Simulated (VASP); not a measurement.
CaPb:

```
Pb Ca
1.0
     3.56664    0.00000    0.00000
     0.00000    3.56664    0.00000
     0.00000    0.00000    4.62751
Pb Ca
1 1
Cartesian
  1.7833 1.7833 2.3138
  0.0000 0.0000 0.0000
```

The cell comes from a database or a generator and needn't be the stable form of this composition.

```yaml
Program: VASP 6.6.1
Task: relaxation of cell and atoms
Functional: SCAN
Potentials_or_basis: VASP PAW PBE potentials, release 64 (Pb_d, Ca_sv)
Cutoff: 600 eV
k_mesh: 8 × 8 × 6
Occupations: methfessel-paxton, width 0.1 eV
Spin: no spin polarisation
```

At the start: pressure -0.6 GPa; volume 29.43 Å³/atom.

Question: How do energy, volume and symmetry change on relaxing?

Answer: Over 11 steps the energy falls by 4.7 meV/atom and the volume is 29.09 Å³/atom (-1.2 %); space group P4/mmm (No. 123, to 0.05 Å).

The path:
| step | energy change (eV) | largest force (eV/Å) | pressure (GPa) | volume (Å³) |
| --- | --- | --- | --- | --- |
| 1 | 0.0000 | 0.0000 | -0.58 | 58.87 |
| 2 | -0.0082 | 0.0000 | 0.05 | 57.96 |
| 3 | -0.0086 | 0.0000 | 0.14 | 57.83 |
| 4 | -0.0088 | 0.0000 | 0.34 | 57.58 |
| 5 | -0.0088 | 0.0000 | 0.24 | 57.71 |
| 6 | -0.0090 | 0.0000 | 0.05 | 58.03 |
| 7 | -0.0090 | 0.0000 | -0.08 | 58.25 |
| 8 | -0.0090 | 0.0000 | -0.09 | 58.28 |
| 9 | -0.0092 | 0.0000 | -0.05 | 58.24 |
| 10 | -0.0094 | 0.0000 | 0.03 | 58.15 |
| 11 | -0.0094 | 0.0000 | 0.00 | 58.18 |

Final structure:
```
Pb Ca
1.0
     3.59980    0.00000    0.00000
     0.00000    3.59980    0.00000
     0.00000    0.00000    4.48951
Pb Ca
1 1
Direct
  0.50000 0.50000 0.50000
  0.00000 0.00000 0.00000
```

Caveat: the PAW data sets were made with another functional, which shifts forces and pressure a little.

Time and hardware: the SCAN cell relaxation behind this (2 atoms in its input) took 32 min of wall time on one MPI rank of Intel Xeon 6975P-C (Granite Rapids). The command was `mpirun -np 1 vasp_std > vasp.out`. The host was shared, so the time is rough.
